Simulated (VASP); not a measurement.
# TiBr3 (R-3) in VASP: single point with r2SCAN

Aim: the single point of TiBr3 with r2SCAN.

Everything below comes from runs of VASP 6.6.1. Logs are shortened: lines on timing, memory, paths and dates and some standing lists are left out, and cuts for length are marked.

**1. The cell of the first run**

It takes space group R-3 (No. 148, trigonal). The conventional cell has a = 6.251 Å, b = 6.251 Å, c = 18.911 Å, α = 90.00°, β = 90.00°, γ = 120.00°. Within 3.4 Å of Ti (site symmetry 3) lie 6 Br at 2.56 Å. Br (site symmetry 1) has 2 Ti at 2.56 Å within 3.4 Å.

**2. Single point, r2SCAN**

Input file POSCAR:

```
TiBr3
1.0
    3.1256958094      1.8046213187      6.3037017295
   -3.1256958094      1.8046213187      6.3037017295
    0.0000000000     -3.6092426323      6.3037017310
Ti Br
2 6
Direct
    0.3333974646      0.3333974646      0.3333974646
    0.6666025354      0.6666025354      0.6666025354
    0.7403291689      0.4199559370      0.0797326250
    0.0797326250      0.7403291689      0.4199559370
    0.4199559370      0.0797326250      0.7403291689
    0.2596708311      0.5800440630      0.9202673750
    0.9202673750      0.2596708311      0.5800440630
    0.5800440630      0.9202673750      0.2596708311
```

Input file INCAR.step1:

```
SYSTEM = TiBr3
PREC = Accurate ; ENCUT = 550
ISMEAR = -1 ; SIGMA = 0.1
LREAL = .False. ; LASPH = .True.
NELM = 120 ; NBANDS = 43
GGA = PE ; ALGO = Normal
EDIFF = 1E-5 ; LWAVE = .True.
LCHARG = .False. ; GGA_COMPAT = .False.
```

Input file INCAR.step2:

```
SYSTEM = TiBr3
PREC = Accurate ; ENCUT = 550
EDIFF = 1E-6 ; ISMEAR = -1
SIGMA = 0.1 ; LREAL = .False.
LASPH = .True. ; NELM = 120
ALGO = Normal ; ISIF = 2
LWAVE = .False. ; LCHARG = .False.
METAGGA = R2SCAN ; LMIXTAU = .True.
NBANDS = 43 ; ISTART = 1
GGA_COMPAT = .False.
```

Input file KPOINTS:

```
regular mesh
0
Gamma
  6 6 6
  0 0 0
```

Potentials or basis: VASP PAW PBE potentials, release 64 (Ti_sv, Br).

Started as:

```bash
$ cat potpaw_PBE.64/Ti_sv/POTCAR potpaw_PBE.64/Br/POTCAR > POTCAR
$ cp INCAR.step1 INCAR
$ mpirun -np 1 vasp_std > vasp.out
$ cp INCAR.step2 INCAR
$ mpirun -np 1 vasp_std > vasp.out
```

OUTCAR:

```text
SYSTEM = TiBr3
   PREC = Accurate
   ENCUT = 550
   EDIFF = 1E-6
   ISMEAR = -1
   LREAL = .False.
   LASPH = .True.
   NELM = 120
   ISIF = 2
   METAGGA = R2SCAN
   ISTART = 1

 ion  position               nearest neighbor table
   1  0.333  0.333  0.333-   8 2.56   7 2.56   6 2.56   4 2.56   3 2.56   5 2.56
   2  0.667  0.667  0.667-   5 2.56   4 2.56   3 2.56   7 2.56   6 2.56   8 2.56
   3  0.740  0.420  0.080-   2 2.56   1 2.56
   4  0.080  0.740  0.420-   2 2.56   1 2.56
   5  0.420  0.080  0.740-   2 2.56   1 2.56
   6  0.260  0.580  0.920-   1 2.56   2 2.56
   7  0.920  0.260  0.580-   1 2.56   2 2.56
   8  0.580  0.920  0.260-   1 2.56   2 2.56

  LATTYP: Found a trigonal (rhomboedric) cell.
 ALAT       =     7.2638342417
 COS(alpha) =     0.6296677223

  Lattice vectors:

 A1 = (   3.1256958094,   1.8046213187,   6.3037017295)
 A2 = (  -3.1256958094,   1.8046213187,   6.3037017295)
 A3 = (   0.0000000000,  -3.6092426323,   6.3037017310)

Analysis of symmetry for initial positions (statically):
=====================================================================
 Subroutine PRICEL returns:
 Original cell was already a primitive cell.

 Routine SETGRP: Setting up the symmetry group for a
 trigonal (rhombohedral) supercell.

 Subroutine GETGRP returns: Found  6 space group operations
 (whereof  6 operations were pure point group operations)
 out of a pool of 12 trial point group operations.

The static configuration has the point symmetry S_6 .

Analysis of symmetry for dynamics (positions and initial velocities):
=====================================================================
 Subroutine PRICEL returns:
 Original cell was already a primitive cell.

 Routine SETGRP: Setting up the symmetry group for a
 trigonal (rhombohedral) supercell.

 Subroutine GETGRP returns: Found  6 space group operations
 (whereof  6 operations were pure point group operations)
 out of a pool of 12 trial point group operations.

The dynamic configuration has the point symmetry S_6 .

 Subroutine INISYM returns: Found  6 space group operations
 (whereof  6 operations are pure point group operations),
 and found     1 'primitive' translations

----------------------------------------------------------------------------------------

                                     Primitive cell

  volume of cell :     213.3436

  direct lattice vectors                    reciprocal lattice vectors
     3.125695809  1.804621319  6.303701730     0.159964382  0.092355479  0.052878982
    -3.125695809  1.804621319  6.303701730    -0.159964382  0.092355479  0.052878982
     0.000000000 -3.609242632  6.303701731     0.000000000 -0.184710959  0.052878983

  length of vectors
     7.263834242  7.263834242  7.263834242     0.192131010  0.192131010  0.192131010

  position of ions in fractional coordinates (direct lattice)
     0.333397465  0.333397465  0.333397465
     0.666602535  0.666602535  0.666602535
     0.740329169  0.419955937  0.079732625
     0.079732625  0.740329169  0.419955937
     0.419955937  0.079732625  0.740329169
     0.259670831  0.580044063  0.920267375
     0.920267375  0.259670831  0.580044063
     0.580044063  0.920267375  0.259670831

  ion indices of the primitive-cell ions
   primitive index   ion index
                 1           1
                 2           2
                 3           3
                 4           4
                 5           5
                 6           6
                 7           7
                 8           8

----------------------------------------------------------------------------------------

 KPOINTS: regular mesh

Automatic generation of k-mesh.
 Grid dimensions read from file:
 generate k-points for:    6    6    6

 Generating k-lattice:

  Cartesian coordinates                     Fractional coordinates (reciprocal lattice)
     0.026660730  0.015392580  0.008813164     0.166666667  0.000000000  0.000000000
    -0.026660730  0.015392580  0.008813164     0.000000000  0.166666667  0.000000000
     0.000000000 -0.030785160  0.008813164     0.000000000  0.000000000  0.166666667

  Length of vectors
     0.032021835  0.032021835  0.032021835

  Shift w.r.t. Gamma in fractional coordinates (k-lattice)
     0.000000000  0.000000000  0.000000000

 Subroutine IBZKPT returns following result:
 ===========================================

 Found     40 irreducible k-points:

 Following reciprocal coordinates:
            Coordinates               Weight
  0.000000  0.000000  0.000000      1.000000
  0.166667 -0.000000  0.000000      6.000000
  0.333333  0.000000  0.000000      6.000000
  0.500000 -0.000000  0.000000      3.000000
  0.166667  0.166667  0.000000      6.000000
  0.333333  0.166667 -0.000000      6.000000
[... 16 lines left out ...]
  0.333333  0.333333  0.166667      6.000000
  0.500000  0.333333  0.166667      6.000000
 [... further k-points ...]
   k-points           NKPTS =     40   k-points in BZ     NKDIM =     40   number of bands    NBANDS=     43
   number of dos      NEDOS =    301   number of ions     NIONS =      8
   total plane-waves  NPLWV = 175616
   dimension x,y,z NGX =    56 NGY =   56 NGZ =   56
   dimension x,y,z NGXF=   112 NGYF=  112 NGZF=  112
   ions per type =               2   6
   NGX,Y,Z   is equivalent  to a cutoff of  12.82, 12.82, 12.82 a.u.
   NGXF,Y,Z  is equivalent  to a cutoff of  25.63, 25.63, 25.63 a.u.
 SYSTEM =  TiBr3
   PREC   = accura    normal or accurate (medium, high low for compatibility)
   ISTART =      1    job   : 0-new  1-cont  2-samecut
   ICHARG =      0    charge: 1-file 2-atom 10-const
   ISPIN  =      1    spin polarized calculation?
   LNONCOLLINEAR =      F non collinear calculations
   LSORBIT =      F    spin-orbit coupling
   LASPH  =      T    aspherical Exc in radial PAW
   ENCUT  =  550.0 eV  40.42 Ry    6.36 a.u.  13.89 13.89 13.89*2*pi/ulx,y,z
   NELM   =    120;   NELMIN=  2; NELMDL=  0     # of ELM steps
   EDIFF  = 0.1E-05   stopping-criterion for ELM
   LREAL  =      F    real-space projection
   EDIFFG = 0.1E-04   stopping-criterion for IOM
   NSW    =      0    number of steps for IOM
   IBRION =     -1    ionic relax: 0-MD 1-quasi-New 2-CG
   NFREE  =      0    steps in history (QN), initial steepest desc. (CG)
   ISIF   =      2    stress and relaxation
   ISYM   =      2    0-nonsym 1-usesym 2-fastsym
   POTIM  = 0.5000    time-step for ionic-motion
   TEBEG  =    0.0;   TEEND  =   0.0 temperature during run
   PSTRESS=    0.0 pullay stress
   NELECT =      66.0000    total number of electrons
   NUPDOWN=      -1.0000    fix difference up-down
   EMIN   =  10.00;   EMAX   =-10.00  energy-range for DOS
   EFERMI =   0.00;   METHOD = LEGACY
   ISMEAR =    -1;   SIGMA  =   0.10  broadening in eV -4-tet -1-fermi 0-gaus
   EFERMI_NEDOS =   21; number of points for ismear=-14 and -15
   IALGO  =     38    algorithm
   IMIX   =      4    mixing-type and parameters
     AMIX     =   0.40;   BMIX     =  1.00
     AMIX_MAG =   1.60;   BMIX_MAG =  1.00
  volume/ion in A,a.u.               =      26.67       179.96
  Fermi-wavevector in a.u.,A,eV,Ry     =   1.107209  2.092321 16.679540  1.225912
  Thomas-Fermi vector in A             =   2.243720
   LORBIT       =      0    0 simple, 1 ext, 2 COOP (PROOUT), +10 PAW based schemes
   METAGGA = R2SCAN    functional components
   LHFCALC =     F    Hartree Fock is set to
   AEXX    =    0.0000 exact exchange contribution
   IVDW    =     0    specifies the selected vdW correction
   LEPSILON=     F    determine dielectric tensor
   LRPA    =     F    only Hartree local field effects (RPA)
 non-spin polarized calculation
  energy-cutoff  :      550.00
  volume of cell :      213.34
 maximum number of plane-waves:      6278
   NGX = 27   NGY = 27   NGZ = 27

 number of electron      66.0000000 magnetization

 Free energy of the ion-electron system (eV)
  ---------------------------------------------------
  ext. energy  EPLUGINS =         0.00000000
  ---------------------------------------------------
  free energy    TOTEN  =      -116.48443394 eV

  energy without entropy =     -116.17740072  energy(sigma->0) =     -116.33091733

 E-fermi :   3.4232     XC(G=0):  -9.3620

 val. band max:        3.4160889340   @ k =   0.1667  -0.1667  -0.3333
 cond. band min:       3.4278439402   @ k =   0.5000   0.5000   0.0000
 fundamental gap:      0.0117550063
 Fermi energy:         3.4232029794

 k-point     1 :       0.0000    0.0000    0.0000
  band No.  band energies     occupation
      1     -57.3724      2.00000
      2     -57.3681      2.00000
      3     -32.6252      2.00000
      4     -32.6252      2.00000
      5     -32.5904      2.00000
      6     -32.5904      2.00000
[... 35 lines left out ...]
     42       5.4737      0.00000
     43       7.7297      0.00000

 k-point     2 :       0.1667   -0.0000    0.0000
  band No.  band energies     occupation
      1     -57.3721      2.00000
      2     -57.3683      2.00000
      3     -32.6260      2.00000
      4     -32.6235      2.00000
      5     -32.5922      2.00000
      6     -32.5897      2.00000
[... 35 lines left out ...]
     42       5.5524      0.00000
     43       8.1943      0.00000

 k-point     3 :       0.3333    0.0000    0.0000
  band No.  band energies     occupation
      1     -57.3715      2.00000
      2     -57.3690      2.00000
      3     -32.6275      2.00000
      4     -32.6194      2.00000
      5     -32.5963      2.00000
      6     -32.5882      2.00000
[... 919 lines left out ...]
      6     -32.5897      2.00000
[... 35 lines left out ...]
     42       5.4973      0.00000
     43       8.9490      0.00000

 k-point    24 :       0.5000    0.3333    0.1667
  band No.  band energies     occupation
      1     -57.3717      2.00000
      2     -57.3688      2.00000
      3     -32.6274      2.00000
      4     -32.6202      2.00000
      5     -32.5956      2.00000
      6     -32.5883      2.00000
[... 35 lines left out ...]
     42       5.5478      0.00000
     43       9.1796      0.00000

 [... further k-points ...]

------------------------ aborting loop because EDIFF is reached ----------------------------------------

  FORCE on cell =-STRESS in cart. coord.  units (eV):
  Direction    XX          YY          ZZ          XY          YZ          ZX
  --------------------------------------------------------------------------------------
  -------------------------------------------------------------------------------------
  Total        2.0388720      2.0388720      0.9331407      0.0000042     -0.0000000      0.0000000
  in kB       15.3116095     15.3116095      7.0077409      0.0000313     -0.0000000      0.0000000
  external PRESSURE =      12.5436533 kB  Pullay stress =       0.0000000 kB

 VOLUME and BASIS-vectors are now :
 -----------------------------------------------------------------------------
  energy-cutoff  :      550.00
  volume of cell :      213.34
      direct lattice vectors                 reciprocal lattice vectors
     3.125695809  1.804621319  6.303701730     0.159964382  0.092355479  0.052878982
    -3.125695809  1.804621319  6.303701730    -0.159964382  0.092355479  0.052878982
     0.000000000 -3.609242632  6.303701731     0.000000000 -0.184710959  0.052878983

 POSITION                                       TOTAL-FORCE (eV/Angst)
 -----------------------------------------------------------------------------------
      0.00000      0.00000      6.30491         0.000000     -0.000000     -0.001500
      0.00000      0.00000     12.60619         0.000000      0.000000      0.001500
      1.00139      1.80610      7.81670         0.013755      0.000974      0.012059
     -2.06482     -0.03582      7.81670        -0.007721      0.011425      0.012059
      1.06343     -1.77028      7.81670        -0.006034     -0.012399      0.012059
     -1.00139     -1.80610     11.09440        -0.013755     -0.000974     -0.012059
      2.06482      0.03582     11.09440         0.007721     -0.011425     -0.012059
     -1.06343      1.77028     11.09440         0.006034      0.012399     -0.012059
 -----------------------------------------------------------------------------------
    total drift:                                0.000000      0.000000     -0.000000

  FREE ENERGIE OF THE ION-ELECTRON SYSTEM (eV)
  ---------------------------------------------------
  free  energy   TOTEN  =      -116.4844339352 eV

  energy  without entropy=     -116.1774007192  energy(sigma->0) =     -116.33091733
```

Run time: 41 min. Hardware: 1 thread of Intel Xeon 8259CL, shared host; peak memory 0.66 GiB.

What came out:

| Property | Result |
| --- | --- |
| Free energy | -116.4844 eV |
| Pressure | 1.3 GPa |
| Largest force | 0.018 eV/Å |
| Band gap on the k mesh | zero (bands 33 and 34 overlap by 0.26 eV) |

Forces on the atoms (eV/Å):
```
Ti   0.000  0.000 -0.002
Ti   0.000  0.000  0.002
Br   0.014  0.001  0.012
Br  -0.008  0.011  0.012
Br  -0.006 -0.012  0.012
Br  -0.014 -0.001 -0.012
Br   0.008 -0.011 -0.012
Br   0.006  0.012 -0.012
```

Levels at points of the mesh, in eV from the Fermi level:
| k point | band 31 | band 32 | band 33 | band 34 | band 35 | band 36 |
| --- | --- | --- | --- | --- | --- | --- |
| (0.00, 0.00, 0.00) | -2.35 | -2.35 | 0.18 | 0.18 | 0.20 | 0.44 |
| (0.50, 0.00, 0.00) | -2.97 | -2.66 | -0.18 | -0.04 | 0.36 | 0.50 |
| (0.50, 0.50, 0.00) | -3.03 | -2.68 | -0.08 | 0.00 | 0.28 | 0.45 |
| (0.50, 0.50, 0.50) | -2.44 | -2.44 | 0.20 | 0.20 | 0.39 | 0.44 |

Caveat: the PAW data sets were made with another functional, which shifts forces and pressure a little; semilocal functionals often make such compounds metallic where correlation or magnetic order opens a gap, which also shifts bond lengths.
